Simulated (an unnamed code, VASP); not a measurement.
# Al3Ga13O24 (Ga1.6Al0.4O3, monoclinic beta-Ga2O3 type): VASP beside the unnamed code, part 2 of 2

Aim: how closely do two programs agree when they are given the same cell, functional and k mesh? The cell is invented: As first built, before any earlier steps moved the atoms or strained the cell (in the runner's words): 1x2x1 conventional cells of the Ga2O3 type (40 atoms: 24 O, 3 Al, 13 Ga); Ga/Al share their sites, the best of 600 random draws by like-pair counts in two shells; start lattice by linear mixing of the end members' cells; atoms moved at random by 0.02 A. It may not be a known or stable phase. Of the first pair: The structure shown is the start of the unnamed-code relaxation below; VASP solves that cell, so the two are compared at the walk's first step.

VASP 6.6.1 and the unnamed code.

So far: Set-up; the unnamed code: relaxation, PBE.

## (3) VASP: single point, PBE, start cell, pair 1

Level of this step: PBE; plane waves and PAW (O, Al, Ga_d); invented cell (VASP).

The same cell, functional and mesh now go to VASP, with its own data sets.

Lines of VASP's logs that name or quote its potential files are left out.

The input, INCAR:

```
SYSTEM = Al3Ga13O24
PREC = Accurate
ENCUT = 520
EDIFF = 1E-06
NELM = 120
ISMEAR = 0
SIGMA = 0.01
LREAL = Auto
ALGO = Normal
GGA = PE
NBANDS = 192
LORBIT = 11
LWAVE = .FALSE.
LCHARG = .FALSE.
ISIF = 2
ISYM = 0
LASPH = .TRUE.
GGA_COMPAT = .FALSE.
EFERMI = MIDGAP
KPAR = 4
```

The input, POSCAR:

```
Al3Ga13O24
1.0
   12.1302000000      0.0000000000      0.0000000000
    0.0000000000      6.0233600000      0.0000000000
   -1.3767600000      0.0000000000      5.5958000000
O Al Ga
24 3 13
Direct
    0.1600083626      0.0020088456      0.1089031059
    0.3329994850      0.2523176433      0.8900246614
    0.1778405349      0.9926353397      0.5603309625
    0.3270498953      0.2487316050      0.4391329211
    0.4974032432      0.0015937948      0.2568354838
    0.0033208885      0.2506076343      0.7465956610
    0.6653871807      0.2430371089      0.1158368777
    0.8344842332      0.0029219572      0.8884341828
    0.6756985741      0.2489142273      0.5685514136
    0.8276791624      0.9978649790      0.4263733514
    0.9968778632      0.2467227594      0.2601236642
    0.5043489452      0.9987780906      0.7400371707
    0.1635040381      0.5048843171      0.1132635191
    0.3355301665      0.7510924135      0.8935094178
    0.1736818322      0.4940265898      0.5691590121
    0.3261883409      0.7479878340      0.4369169734
    0.4944281821      0.4964172820      0.2574252118
    0.0031096858      0.7514576582      0.7448800886
    0.6678191856      0.7491499761      0.1101719147
    0.8348321822      0.5040044095      0.8920082919
    0.6740781869      0.7563386548      0.5642982237
    0.8264718963      0.4957033948      0.4306265413
    0.9946489945      0.7503951283      0.2527609993
    0.5023327932      0.5025766350      0.7414489439
    0.3399728272      0.9989275089      0.6821366025
    0.5923899401      0.2548245498      0.7984023732
    0.4124473072      0.7435218881      0.2087279746
    0.0900658759      0.0046651703      0.7923799993
    0.4111548476      0.2560364979      0.2077272240
    0.1591780239      0.2496115125      0.3160763430
    0.9095512154      0.9963043882      0.2078344473
    0.6619730969      0.0015273867      0.3181135852
    0.8434694180      0.2503752059      0.6859966403
    0.0895221774      0.5010160442      0.7966689303
    0.1576884346      0.7492827923      0.3180599736
    0.3405502335      0.5027094512      0.6875871189
    0.5903994322      0.7532174733      0.7970620823
    0.9097215882      0.5005843914      0.2070838843
    0.6599329949      0.5017133294      0.3168447764
    0.8406398672      0.7551433087      0.6859072876
```

The input, KPOINTS:

```
Points of the shifted mesh
18
Reciprocal
 0.2500000000  0.0000000000  0.0000000000 1
 0.2500000000  0.0000000000  0.3333333333 1
 0.2500000000  0.0000000000  0.6666666667 1
 0.2500000000  0.3333333333  0.0000000000 1
 0.2500000000  0.3333333333  0.3333333333 1
 0.2500000000  0.3333333333  0.6666666667 1
 0.2500000000  0.6666666667  0.0000000000 1
 0.2500000000  0.6666666667  0.3333333333 1
 0.2500000000  0.6666666667  0.6666666667 1
 0.7500000000  0.0000000000  0.0000000000 1
 0.7500000000  0.0000000000  0.3333333333 1
 0.7500000000  0.0000000000  0.6666666667 1
 0.7500000000  0.3333333333  0.0000000000 1
 0.7500000000  0.3333333333  0.3333333333 1
 0.7500000000  0.3333333333  0.6666666667 1
 0.7500000000  0.6666666667  0.0000000000 1
 0.7500000000  0.6666666667  0.3333333333 1
 0.7500000000  0.6666666667  0.6666666667 1
```

The projector-augmented-wave data sets are O, Al and Ga_d (PBE family, release 64).

Command:

```console
> mpirun -np 4 vasp_std
```

Numbers of over 12 decimals in the logs are rounded to 6 here.

The program printed:

```text
[banner, memory and clock lines left out]
running    4 mpi-ranks, on    1 nodes
[...]
LDA part: xc-table for (Slater+PW92), standard interpolation
 POSCAR, INCAR and KPOINTS ok, starting setup
[...]
entering main loop
       N       E                     dE             d eps       ncg     rms          rms(c)
DAV:   1     0.652752887139E+04    0.65275E+04   -0.11817E+05  7616   0.294E+03
DAV:   2     0.156661355538E+04   -0.49609E+04   -0.45615E+04  6912   0.922E+02
DAV:   3    -0.721207655012E+02   -0.16387E+04   -0.15468E+04  8840   0.343E+02
DAV:   4    -0.270648505613E+03   -0.19853E+03   -0.19494E+03  8280   0.130E+02
[...]
DAV:  17    -0.248015788000E+03   -0.33683E-05   -0.85698E-05 11072   0.548E-02    0.657E-03
DAV:  18    -0.248015790006E+03   -0.20062E-05   -0.28062E-05  8040   0.234E-02    0.438E-03
DAV:  19    -0.248015789805E+03    0.20105E-06   -0.20602E-06  4704   0.365E-02
   1 F= -.24801579E+03 E0= -.24801579E+03  d E =0.000000E+00
```

Parts of OUTCAR (step 3):

```text
  Total       28.4701313     29.8775697     22.9750662     -0.1373606     -0.1443906      0.3396292
  in kB      111.5658008    117.0811245     90.0323088     -0.5382744     -0.5658231      1.3309038
  external PRESSURE =     106.2264113 kB  Pullay stress =       0.0000000 kB

 POSITION                                       TOTAL-FORCE (eV/Angst)
 -----------------------------------------------------------------------------------
      1.79100      0.01210      0.60940         0.500571     -0.140926     -0.113340
      2.81400      1.51980      4.98040         0.125970     -1.117181     -0.174663
      1.38580      5.97900      3.13550        -0.379389      0.341091      0.950810
      3.36260      1.49820      2.45730         0.104682     -0.548501      0.384346
      5.68000      0.00960      1.43720        -0.794854     -1.639516     -0.218272
     -0.98760      1.50950      4.17780        -0.114886      0.219239     -0.226021
      7.91180      1.46390      0.64820        -0.182898      0.977422     -2.292302
      8.89930      0.01760      4.97150        -0.185749      0.003273      0.352878
      7.41360      1.49930      3.18150        -1.183086      0.317723      0.897687
      9.45290      6.01050      2.38590        -0.696639      0.046102      1.488463
     11.73420      1.48610      1.45560        -0.012649      0.340032      0.057427
      5.09900      6.01600      4.14110        -0.631466      2.125954      0.098201
      1.82740      3.04110      0.63380         0.293447     -0.390430     -0.284365
      2.83990      4.52410      4.99990         0.461954      0.901819      1.109140
[...]
-----------------------------------------------------------------------------------
    total drift:                                0.012851     -0.007458     -0.025771

  FREE ENERGIE OF THE ION-ELECTRON SYSTEM (eV)
  ---------------------------------------------------
  free  energy   TOTEN  =      -248.0157898054 eV

  energy  without entropy=     -248.0157898054  energy(sigma->0) =     -248.01578981

[... 3 further parts left out ...]
[key lines of the parts left out:]
E-fermi :   5.7482
```

The run ends at a pressure of 10.62 GPa, with forces up to 2.5 eV/Å.

## (4) Comparison

Known differences besides the potentials themselves: fixed occupations in the unnamed code, narrow Gaussian smearing in VASP; the cutoff is 420 eV in the unnamed code and 520 eV in VASP (PREC = Accurate, projectors in real space). Total energies have different zeros and are not compared.

Forces on 9 of the 40 atoms, those with the largest forces and the largest differences (eV/Å; atoms numbered as in POSCAR):

```
atom         unnamed x, y, z            VASP x, y, z
  O5  -0.776, -1.609, -0.217  -0.795, -1.640, -0.218
  O7   -0.193, 0.978, -2.238   -0.183, 0.977, -2.292
  O9    -1.136, 0.314, 0.864    -1.183, 0.318, 0.898
 O10    -0.732, 0.044, 1.506    -0.697, 0.046, 1.488
 O12    -0.605, 2.107, 0.103    -0.631, 2.126, 0.098
 O16    1.307, 0.528, -0.559    1.354, 0.552, -0.572
 O17     0.821, 2.325, 0.185     0.788, 2.321, 0.178
 O24    1.308, -1.481, 0.411    1.325, -1.507, 0.414
Ga29  -1.031, -1.960, -0.609  -1.016, -1.935, -0.607
```

The forces differ by 17 meV/Å r.m.s., which is 2.5 % of the r.m.s. force of 0.674 eV/Å (both taken over all components).

## (5) the unnamed code: relaxation, PBE

This run makes the geometry at which the two programs are then compared. The cell compared in this pair holds 428.99 Å³, against 408.85 Å³ for the pair before.

The structure compared here is the end of the unnamed-code relaxation.

This is the run of step 2 again, met here at its other cell.

## (6) VASP: single point, PBE, relaxed cell, pair 2

The same cell, functional and mesh now go to VASP, with its own data sets.

Edit INCAR of step 3 so:

```diff
@@ -2,3 +2,3 @@
 PREC = Accurate
-ENCUT = 520
+ENCUT = 600
 EDIFF = 1E-06
```

The input, POSCAR:

```
Al3Ga13O24
1.0
   12.3724130000     -0.0000790000      0.0279110000
   -0.0000390000      6.1168650000     -0.0013720000
   -1.3913750000     -0.0012660000      5.6652820000
O Al Ga
24 3 13
Direct
    0.1659400000      0.9997900000      0.1111500000
    0.3381600000      0.2408000000      0.8872200000
    0.1805100000      0.9974200000      0.5726300000
    0.3287400000      0.2420300000      0.4422300000
    0.4929500000      0.9914600000      0.2563900000
    0.0042800000      0.2497900000      0.7445200000
    0.6551800000      0.2499900000      0.0993800000
    0.8350300000      0.0006700000      0.8927700000
    0.6683900000      0.2498200000      0.5696700000
    0.8246700000      0.0025800000      0.4349200000
    0.9987500000      0.2504700000      0.2601800000
    0.5025300000      0.0092600000      0.7426500000
    0.1689100000      0.5008400000      0.1115100000
    0.3446100000      0.7598500000      0.8949500000
    0.1771100000      0.5024200000      0.5686300000
    0.3320900000      0.7591500000      0.4357500000
    0.4897400000      0.5088700000      0.2520500000
    0.0036500000      0.7504700000      0.7441500000
    0.6625000000      0.7502500000      0.1070500000
    0.8356100000      0.4996300000      0.8929700000
    0.6718800000      0.7502100000      0.5632100000
    0.8240700000      0.4977200000      0.4349600000
    0.9981200000      0.7500100000      0.2598100000
    0.5065100000      0.4920100000      0.7436700000
    0.3443300000      0.9992400000      0.6841300000
    0.5873300000      0.2486600000      0.7929200000
    0.4087600000      0.7526500000      0.2039400000
    0.0919600000      0.9999700000      0.7955800000
    0.4095900000      0.2479500000      0.2044700000
    0.1620000000      0.2497200000      0.3183100000
    0.9110900000      0.0003900000      0.2071300000
    0.6553800000      0.0010300000      0.3120300000
    0.8394500000      0.2501500000      0.6850800000
    0.0907800000      0.5003500000      0.7976500000
    0.1622500000      0.7510100000      0.3195700000
    0.3446300000      0.5009600000      0.6930500000
    0.5864400000      0.7524500000      0.7925900000
    0.9106400000      0.5000300000      0.2079800000
    0.6540600000      0.4994600000      0.3112100000
    0.8397400000      0.7500400000      0.6861300000
```

KPOINTS is that of step 3.

Command:

```console
> mpirun -np 4 vasp_std
```

The program printed:

```text
[... set-up lines as in an earlier step ...]
 entering main loop
       N       E                     dE             d eps       ncg     rms          rms(c)
DAV:   1     0.689589496488E+04    0.68959E+04   -0.12917E+05  7680   0.315E+03
DAV:   2     0.170239208422E+04   -0.51935E+04   -0.47660E+04  6912   0.997E+02
DAV:   3    -0.448897691187E+02   -0.17473E+04   -0.16483E+04  8864   0.363E+02
DAV:   4    -0.269869714516E+03   -0.22498E+03   -0.22067E+03  8296   0.139E+02
[...]
DAV:  17    -0.249832810987E+03   -0.92254E-05   -0.12038E-04 10032   0.551E-02    0.571E-03
DAV:  18    -0.249832812923E+03   -0.19357E-05   -0.29901E-05  6544   0.379E-02    0.359E-03
DAV:  19    -0.249832812823E+03    0.99833E-07   -0.38130E-06  5216   0.279E-02
   1 F= -.24983281E+03 E0= -.24983281E+03  d E =0.000000E+00
```

Parts of OUTCAR (step 6):

```text
  Total        0.4384259      0.7618920      0.5339229     -0.0030649      0.0103901      0.0552967
  in kB        1.6374249      2.8455003      1.9940856     -0.0114467      0.0388048      0.2065211
  external PRESSURE =       2.1590036 kB  Pullay stress =       0.0000000 kB

 POSITION                                       TOTAL-FORCE (eV/Angst)
 -----------------------------------------------------------------------------------
      1.89839      6.11543      0.63296         0.018260      0.001231     -0.024657
      2.94939      1.47179      5.03546        -0.007822     -0.041305     -0.009516
      1.43656      6.10034      3.24778         0.024922      0.002016      0.019142
      3.45199      1.47988      2.51420         0.013053     -0.029601      0.031953
      5.74221      6.06426      1.46492        -0.019130     -0.031202      0.001003
     -0.98296      1.52699      4.21769         0.000859      0.002356     -0.003759
      7.96787      1.52898      0.58096         0.014201     -0.000253     -0.048928
      9.08916      0.00290      5.08110        -0.022880     -0.001321      0.023597
      7.47696      1.52734      3.24565        -0.037720     -0.000509      0.025211
      9.59802      0.01517      2.48696         0.014089     -0.001468     -0.001662
     11.99493      1.53168      1.50153         0.004850      0.000142      0.006062
      5.18420      0.05566      4.22134        -0.029666      0.031704     -0.014710
      1.93465      3.06342      0.63576         0.022266     -0.001261     -0.018516
      3.01842      4.64674      5.07872        -0.004683      0.042280      0.017657
[...]
-----------------------------------------------------------------------------------
    total drift:                                0.015671     -0.007503      0.014561

  FREE ENERGIE OF THE ION-ELECTRON SYSTEM (eV)
  ---------------------------------------------------
  free  energy   TOTEN  =      -249.8328128233 eV

  energy  without entropy=     -249.8328128233  energy(sigma->0) =     -249.83281282

[... 1 part as in an earlier step ...]

[... 2 further parts left out ...]
[key lines of the parts left out:]
E-fermi :   4.9870
```

The run ends at a pressure of 0.22 GPa, with forces up to 0.051 eV/Å.

## (7) Comparison

What differs besides the data sets and the points named for the pairs above, as far as they apply: the cutoff is 420 eV in the unnamed code and 600 eV in VASP (PREC = Accurate, projectors in real space); the unnamed code's pressure holds a Pulay correction, VASP's none. Total energies have different zeros and are not compared.

Compared:

```
              quantity  unnamed  VASP  difference
        pressure (GPa)   -0.04   0.22       -0.26
gap on the k mesh (eV)   2.603  2.589      +0.014
```

The largest component of a force difference here is 50 meV/Å. A gap on the mesh is an upper bound, since the band edges may lie between its points.

## (8) Outcome

- r.m.s. force difference (single point, PBE, start cell, pair 1): 2.5 % of the r.m.s. force
- r.m.s. force difference (single point, PBE, relaxed cell, pair 2): 14 meV/Å

**Reading.** The r.m.s. force difference is 14 meV/Å (single point, PBE, relaxed cell, pair 2), beyond the 12 meV/Å picked in this series as the mark of a large difference. What causes the difference of the single point, PBE, relaxed cell, pair 2 pair stays open here. How closely two codes agree says nothing of how well the functional describes the real material.

[Lines on the potential files, build, host, timing and source positions are cut from VASP's logs without a mark.]

[Logs are printed without paths, hosts, clocks, repeated set-up lines and the standing remarks that a program may print on its own settings, such as how far it seeks lower states.]

[Hosts, paths, dates, database ids (printed as entryN), source tags and the programs' standing remarks are cut or masked in the printed files.]

[VASP runs that did not converge can be left out without a line of their own.]
